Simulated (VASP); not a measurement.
The system is CSO.

```xyz
3
Lattice="3.2940 1.9018 2.0235 -3.2940 1.9018 2.0235 0.0000 -3.8036 2.0235" Properties=species:S:1:pos:R:3 pbc="T T T"
S     0.0000    0.0000    3.2842
O     0.0000    0.0000    6.0189
C     0.0000    0.0000    4.8425
```

The cell comes from a database or a generator and needn't be the stable form of this composition.

```yaml
Program: VASP 6.6.1
Task: relaxation of cell and atoms
Functional: PBEsol
Potentials_or_basis: VASP PAW PBE potentials, release 64 (S, O, C)
Cutoff: 600 eV
k_mesh: 6 × 6 × 6
Occupations: gaussian, width 0.02 eV
Spin: no spin polarisation
```

At the start: pressure -0.5 GPa; volume 25.35 Å³/atom.

Q: How do energy, volume and symmetry change on relaxing?

A: Over 55 steps the energy falls by 2.5 meV/atom and the volume is 22.53 Å³/atom (-11.1 %); space group R3m (No. 160, to 0.05 Å).

The path:
```csv
step,energy change (eV),largest force (eV/Å),pressure (GPa),volume (Å³)
1,0.0000,0.2211,-0.51,76.06
3,-0.0005,0.0710,-0.19,75.96
5,0.0000,0.3816,0.03,75.64
7,-0.0010,0.0785,-0.12,75.59
9,-0.0038,0.1092,0.04,73.19
11,-0.0023,0.5935,1.18,64.12
13,-0.0061,0.3701,0.57,68.37
15,-0.0067,0.2498,0.41,67.93
17,-0.0071,0.0933,0.16,67.12
19,-0.0071,0.0944,0.14,66.99
21,-0.0071,0.0902,0.16,67.08
23,-0.0072,0.0423,0.11,67.21
25,-0.0073,0.0560,0.05,67.35
27,-0.0073,0.0288,-0.03,67.40
29,-0.0073,0.0200,-0.02,67.38
31,-0.0073,0.0210,-0.01,67.39
33,-0.0073,0.0163,0.00,67.39
35,-0.0073,0.0104,0.04,67.40
37,-0.0073,0.0167,0.04,67.41
39,-0.0073,0.0513,0.03,67.45
41,-0.0073,0.0683,0.03,67.47
43,-0.0073,0.0631,0.03,67.48
45,-0.0073,0.0458,-0.01,67.52
47,-0.0074,0.0380,-0.06,67.60
49,-0.0074,0.0383,-0.08,67.62
51,-0.0074,0.0266,-0.05,67.60
53,-0.0074,0.0120,0.00,67.59
55,-0.0074,0.0042,-0.01,67.59
```

Final structure:
```
S O C
1.0
     3.15766    1.82307    1.95694
    -3.15766    1.82307    1.95694
     0.00000   -3.64615    1.95694
S O C
1 1 1
Direct
  0.53340 0.53340 0.53340
  0.99841 0.99841 0.99841
  0.79839 0.79839 0.79839
```

Caveat: the standard files for N, O and F lose accuracy on very short bonds; the PAW data sets were made with another functional, which shifts forces and pressure a little.

The PBEsol cell relaxation behind this (3 atoms in its input) took 14 min of wall time on one MPI rank of Intel Xeon Platinum 8375C (Ice Lake). Command: `mpirun -np 1 vasp_std > vasp.out`. The host was shared with other jobs, which can slow a run.
